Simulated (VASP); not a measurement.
# CsBa3 (C2) in VASP: single point with PBEsol

Aim: the single point of CsBa3 with PBEsol.

Program: VASP 6.6.1. These are calculated values, not measurements. Logs are shortened: lines on timing, memory, paths and dates and some standing lists are left out, and cuts for length are marked.

## (1) The cell of the first run

It takes space group C2 (No. 5, monoclinic). The conventional cell has a = 8.948 Å, b = 13.105 Å, c = 6.319 Å, α = 90.00°, β = 134.49°, γ = 90.00°. Within 5.9 Å of Cs (site symmetry 2) lie 12 Ba at 4.47 to 4.66 Å. Within 5.9 Å of Ba (site symmetry 2) lie 8 Ba at 4.48 to 4.61 Å and 4 Cs at 4.49 to 4.63 Å. Ba (site symmetry 2) has 8 Ba at 4.39 to 4.74 Å and 4 Cs at 4.47 to 4.66 Å within 5.8 Å. Ba (site symmetry 2) has 8 Ba at 4.39 to 4.74 Å and 4 Cs at 4.48 to 4.51 Å within 5.8 Å.

## (2) Single point, PBEsol (strained and its atoms moved)

INCAR

```
PREC = Accurate
ENCUT = 520
EDIFF = 1E-7
ISMEAR = 0
SIGMA = 0.1
LREAL = F
LASPH = T
NELM = 100
ALGO = Normal
ISIF = 2
LWAVE = F
LCHARG = F
GGA = PS
NBANDS = 28
```

KPOINTS

```
regular mesh
0
Gamma
  8 8 8
```

POSCAR

```
CsBa3
1.0
   -3.1796261621      3.1473562404      6.5526103026
    3.1796261621     -3.1473562404      6.5526103026
    3.2036500475      3.1713801258     -6.5526103026
Cs Ba
1 3
Direct
    0.0019632509      0.0019632509      0.0000000000
    0.7456597388      0.2456597388      0.5000000000
    0.2609489008      0.7609489008      0.5000000000
    0.4914281096      0.4914281096      0.0000000000
```

Potentials or basis: VASP PAW PBE potentials, release 64 (Cs_sv, Ba_sv).

The run is started by

```bash
$ cat potpaw_PBE.64/Cs_sv/POTCAR potpaw_PBE.64/Ba_sv/POTCAR > POTCAR
$ mpirun -np 1 vasp_std > vasp.out
```

OUTCAR:

```text
PREC = Accurate
   ENCUT = 520
   EDIFF = 1E-7
   ISMEAR = 0
   LREAL = F
   LASPH = T
   NELM = 100
   ISIF = 2
   GGA = PS

 ion  position               nearest neighbor table
   1  0.002  0.002  0.000-
   2  0.746  0.246  0.500-   3 4.48   3 4.48   4 4.51   4 4.51   3 4.51   3 4.51   4 4.61   4 4.61

   3  0.261  0.761  0.500-   4 4.39   4 4.39   2 4.48   2 4.48   2 4.51   2 4.51   4 4.74   4 4.74

   4  0.491  0.491  0.000-   3 4.39   3 4.39   2 4.51   2 4.51   2 4.61   2 4.61   3 4.74   3 4.74

  LATTYP: Found a base centered monoclinic cell.
 ALAT       =     8.9478207033
 B/A-ratio  =     1.4646270907
 C/A-ratio  =     0.7061811188
 COS(beta)  =    -0.7007839608

  Lattice vectors:

 A1 = (   3.1796261621,  -3.1473562404,   6.5526103026)
 A2 = (   3.1796261621,  -3.1473562404,  -6.5526103026)
 A3 = (   0.0240238854,   6.3187363662,   0.0000000000)

Analysis of symmetry for initial positions (statically):
=====================================================================
 Subroutine PRICEL returns:
 Original cell was already a primitive cell.

 Routine SETGRP: Setting up the symmetry group for a
 base centered monoclinic supercell.

 Subroutine GETGRP returns: Found  2 space group operations
 (whereof  2 operations were pure point group operations)
 out of a pool of  4 trial point group operations.

The static configuration has the point symmetry C_2 .

Analysis of symmetry for dynamics (positions and initial velocities):
=====================================================================
 Subroutine PRICEL returns:
 Original cell was already a primitive cell.

 Routine SETGRP: Setting up the symmetry group for a
 base centered monoclinic supercell.

 Subroutine GETGRP returns: Found  2 space group operations
 (whereof  2 operations were pure point group operations)
 out of a pool of  4 trial point group operations.

The dynamic configuration has the point symmetry C_2 .

 Subroutine INISYM returns: Found  2 space group operations
 (whereof  2 operations are pure point group operations),
 and found     1 'primitive' translations

----------------------------------------------------------------------------------------

                                     Primitive cell

  volume of cell :     264.2908

  direct lattice vectors                    reciprocal lattice vectors
    -3.179626162  3.147356240  6.552610303    -0.000595629  0.158261755  0.076305469
     3.179626162 -3.147356240  6.552610303     0.156661607 -0.000595629  0.076305469
     3.203650048  3.171380126 -6.552610303     0.156065978  0.157666127  0.000000000

  length of vectors
     7.934265915  7.934265915  7.953472657     0.175697645  0.174257678  0.221844984

  position of ions in fractional coordinates (direct lattice)
     0.001963251  0.001963251  0.000000000
     0.745659739  0.245659739  0.500000000
     0.260948901  0.760948901  0.500000000
     0.491428110  0.491428110  0.000000000

  ion indices of the primitive-cell ions
   primitive index   ion index
                 1           1
                 2           2
                 3           3
                 4           4

----------------------------------------------------------------------------------------

 KPOINTS: regular mesh

Automatic generation of k-mesh.
 Grid dimensions read from file:
 generate k-points for:    8    8    8

 Generating k-lattice:

  Cartesian coordinates                     Fractional coordinates (reciprocal lattice)
    -0.000074454  0.019782719  0.009538184     0.125000000 -0.000000000  0.000000000
     0.019582701 -0.000074454  0.009538184     0.000000000  0.125000000  0.000000000
     0.019508247  0.019708266  0.000000000     0.000000000 -0.000000000  0.125000000

  Length of vectors
     0.021962206  0.021782210  0.027730623

  Shift w.r.t. Gamma in fractional coordinates (k-lattice)
     0.000000000  0.000000000  0.000000000

 Subroutine IBZKPT returns following result:
 ===========================================

 Found    150 irreducible k-points:

 Following reciprocal coordinates:
            Coordinates               Weight
  0.000000  0.000000  0.000000      1.000000
  0.125000  0.000000  0.000000      4.000000
  0.250000  0.000000  0.000000      4.000000
  0.375000  0.000000  0.000000      4.000000
  0.500000  0.000000  0.000000      2.000000
 -0.000000  0.125000  0.000000      4.000000
[... 16 lines left out ...]
  0.125000  0.375000  0.000000      4.000000
  0.250000  0.375000  0.000000      4.000000
 [... further k-points ...]
   k-points           NKPTS =    150   k-points in BZ     NKDIM =    150   number of bands    NBANDS=     28
   number of dos      NEDOS =    301   number of ions     NIONS =      4
   total plane-waves  NPLWV = 216000
   dimension x,y,z NGX =    60 NGY =   60 NGZ =   60
   dimension x,y,z NGXF=   120 NGYF=  120 NGZF=  120
   ions per type =               1   3
   NGX,Y,Z   is equivalent  to a cutoff of  12.57, 12.57, 12.54 a.u.
   NGXF,Y,Z  is equivalent  to a cutoff of  25.14, 25.14, 25.08 a.u.
 SYSTEM =  unknown system
   PREC   = accura    normal or accurate (medium, high low for compatibility)
   ISTART =      0    job   : 0-new  1-cont  2-samecut
   ICHARG =      2    charge: 1-file 2-atom 10-const
   ISPIN  =      1    spin polarized calculation?
   LNONCOLLINEAR =      F non collinear calculations
   LSORBIT =      F    spin-orbit coupling
   LASPH  =      T    aspherical Exc in radial PAW
   ENCUT  =  520.0 eV  38.22 Ry    6.18 a.u.  14.75 14.75 14.79*2*pi/ulx,y,z
   NELM   =    100;   NELMIN=  2; NELMDL= -5     # of ELM steps
   EDIFF  = 0.1E-06   stopping-criterion for ELM
   LREAL  =      F    real-space projection
   EDIFFG = 0.1E-05   stopping-criterion for IOM
   NSW    =      0    number of steps for IOM
   IBRION =     -1    ionic relax: 0-MD 1-quasi-New 2-CG
   NFREE  =      0    steps in history (QN), initial steepest desc. (CG)
   ISIF   =      2    stress and relaxation
   ISYM   =      2    0-nonsym 1-usesym 2-fastsym
   POTIM  = 0.5000    time-step for ionic-motion
   TEBEG  =    0.0;   TEEND  =   0.0 temperature during run
   PSTRESS=    0.0 pullay stress
   NELECT =      39.0000    total number of electrons
   NUPDOWN=      -1.0000    fix difference up-down
   EMIN   =  10.00;   EMAX   =-10.00  energy-range for DOS
   EFERMI =   0.00;   METHOD = LEGACY
   ISMEAR =     0;   SIGMA  =   0.10  broadening in eV -4-tet -1-fermi 0-gaus
   EFERMI_NEDOS =   21; number of points for ismear=-14 and -15
   IALGO  =     38    algorithm
   IMIX   =      4    mixing-type and parameters
     AMIX     =   0.40;   BMIX     =  1.00
     AMIX_MAG =   1.60;   BMIX_MAG =  1.00
  volume/ion in A,a.u.               =      66.07       445.88
  Fermi-wavevector in a.u.,A,eV,Ry     =   0.865105  1.634812 10.182701  0.748407
  Thomas-Fermi vector in A             =   1.983300
   LORBIT       =      0    0 simple, 1 ext, 2 COOP (PROOUT), +10 PAW based schemes
   GGA     = PS    functional components
   LHFCALC =     F    Hartree Fock is set to
   AEXX    =    0.0000 exact exchange contribution
   IVDW    =     0    specifies the selected vdW correction
   LEPSILON=     F    determine dielectric tensor
   LRPA    =     F    only Hartree local field effects (RPA)
 non-spin polarized calculation
 Gauss-broadening in eV      SIGMA  =   0.10
  energy-cutoff  :      520.00
  volume of cell :      264.29
 maximum number of plane-waves:      7150
   NGX = 29   NGY = 29   NGZ = 29

 number of electron      38.9999999 magnetization

 Free energy of the ion-electron system (eV)
  ---------------------------------------------------
  ext. energy  EPLUGINS =         0.00000000
  ---------------------------------------------------
  free energy    TOTEN  =        -6.76240824 eV

  energy without entropy =       -6.72884853  energy(sigma->0) =       -6.74562839

 E-fermi :   1.5281     XC(G=0):  -7.3097

 val. band max:        1.5262339117   @ k =   0.5000  -0.2500   0.1250
 cond. band min:       1.5294236376   @ k =   0.1250   0.3750   0.1250
 fundamental gap:      0.0031897259
 Fermi energy:         1.5280672466

 k-point     1 :       0.0000    0.0000    0.0000
  band No.  band energies     occupation
      1     -27.5982      2.00000
      2     -27.5666      2.00000
      3     -27.5626      2.00000
      4     -21.3215      2.00000
      5     -12.8709      2.00000
      6     -12.8376      2.00000
[... 20 lines left out ...]
     27       3.3748      0.00000
     28       3.6080      0.00000

 k-point     2 :       0.1250    0.0000    0.0000
  band No.  band energies     occupation
      1     -27.5969      2.00000
      2     -27.5672      2.00000
      3     -27.5633      2.00000
      4     -21.3215      2.00000
      5     -12.8666      2.00000
      6     -12.8336      2.00000
[... 20 lines left out ...]
     27       3.3461      0.00000
     28       3.5208      0.00000

 k-point     3 :       0.2500    0.0000    0.0000
  band No.  band energies     occupation
      1     -27.5933      2.00000
      2     -27.5692      2.00000
      3     -27.5648      2.00000
      4     -21.3216      2.00000
      5     -12.8537      2.00000
      6     -12.8259      2.00000
[... 20 lines left out ...]
     27       3.0430      0.00000
     28       3.6369      0.00000

 k-point     4 :       0.3750    0.0000    0.0000
  band No.  band energies     occupation
      1     -27.5883      2.00000
      2     -27.5730      2.00000
      3     -27.5660      2.00000
      4     -21.3216      2.00000
      5     -12.8415      2.00000
      6     -12.8183      2.00000
[... 578 lines left out ...]
     27       2.8752      0.00000
     28       3.4999      0.00000

 k-point    23 :       0.1250    0.3750    0.0000
  band No.  band energies     occupation
      1     -27.5855      2.00000
      2     -27.5721      2.00000
      3     -27.5697      2.00000
      4     -21.3216      2.00000
      5     -12.8613      2.00000
      6     -12.8435      2.00000
[... 20 lines left out ...]
     27       2.9111      0.00000
     28       3.4386      0.00000

 k-point    24 :       0.2500    0.3750    0.0000
  band No.  band energies     occupation
      1     -27.5829      2.00000
      2     -27.5731      2.00000
      3     -27.5712      2.00000
      4     -21.3215      2.00000
      5     -12.8774      2.00000
      6     -12.8570      2.00000
[... 20 lines left out ...]
     27       2.9326      0.00000
     28       3.4291      0.00000

 [... further k-points ...]

------------------------ aborting loop because EDIFF is reached ----------------------------------------

  FORCE on cell =-STRESS in cart. coord.  units (eV):
  Direction    XX          YY          ZZ          XY          YZ          ZX
  --------------------------------------------------------------------------------------
  -------------------------------------------------------------------------------------
  Total        0.1032079      0.0506388      0.0249316     -0.0999567      0.0000000      0.0000000
  in kB        0.6256646      0.3069811      0.1511397     -0.6059552      0.0000000      0.0000000
  external PRESSURE =       0.3612618 kB  Pullay stress =       0.0000000 kB

 VOLUME and BASIS-vectors are now :
 -----------------------------------------------------------------------------
  energy-cutoff  :      520.00
  volume of cell :      264.29
      direct lattice vectors                 reciprocal lattice vectors
    -3.179626162  3.147356240  6.552610303    -0.000595629  0.158261755  0.076305469
     3.179626162 -3.147356240  6.552610303     0.156661607 -0.000595629  0.076305469
     3.203650048  3.171380126 -6.552610303     0.156065978  0.157666127  0.000000000

 POSITION                                       TOTAL-FORCE (eV/Angst)
 -----------------------------------------------------------------------------------
      0.00000      0.00000      0.02573        -0.000000      0.000000      0.058631
      0.01201      3.15937      3.21943        -0.000000     -0.000000     -0.056869
      3.19164      0.01201      3.41979         0.000000      0.000000     -0.194579
      0.00000      0.00000      6.44027         0.000000     -0.000000      0.192817
 -----------------------------------------------------------------------------------
    total drift:                               -0.000000     -0.000000     -0.000166

  FREE ENERGIE OF THE ION-ELECTRON SYSTEM (eV)
  ---------------------------------------------------
  free  energy   TOTEN  =        -6.7624082437 eV

  energy  without entropy=       -6.7288485285  energy(sigma->0) =       -6.74562839
```

Run time: 13 min. Hardware: 1 thread of Intel Xeon 6975P-C (Granite Rapids), shared host; peak memory 1.2 GiB.

Results:

- Free energy: -6.7624 eV
- Pressure: 0.0 GPa
- Largest force: 0.195 eV/Å
- Band gap on the k mesh: zero (an odd number of electrons rules out a gap without spin polarisation)

Forces on the atoms (eV/Å):
```
Cs   0.000  0.000  0.059
Ba   0.000  0.000 -0.057
Ba   0.000  0.000 -0.195
Ba   0.000  0.000  0.193
```

Levels at points of the mesh, in eV from the Fermi level:
| k point | band 17 | band 18 | band 19 | band 20 | band 21 | band 22 | band 23 | band 24 |
| --- | --- | --- | --- | --- | --- | --- | --- | --- |
| (0.00, 0.00, 0.00) | -2.61 | -0.67 | -0.08 | 0.00 | 0.14 | 0.74 | 0.79 | 0.87 |
| (0.50, 0.00, 0.00) | -1.21 | -0.97 | 0.15 | 0.19 | 0.29 | 0.57 | 0.77 | 0.78 |
| (0.00, 0.50, 0.00) | -1.18 | -1.02 | 0.14 | 0.23 | 0.34 | 0.50 | 0.60 | 0.88 |
| (0.50, 0.50, 0.00) | -0.89 | -0.80 | -0.47 | -0.24 | 0.61 | 0.75 | 0.94 | 1.11 |
| (0.00, 0.00, 0.50) | -0.88 | -0.80 | -0.51 | -0.26 | 0.62 | 0.74 | 0.92 | 1.12 |
| (0.50, 0.50, 0.50) | -1.53 | -1.30 | -0.66 | -0.61 | -0.05 | 0.00 | 0.43 | 1.02 |

Caveat: the cell differs from its parent crystal (strained and its atoms moved); the PAW data sets were made with another functional, which shifts forces and pressure a little; spin-orbit coupling is left out, which moves the levels of the heavy elements.
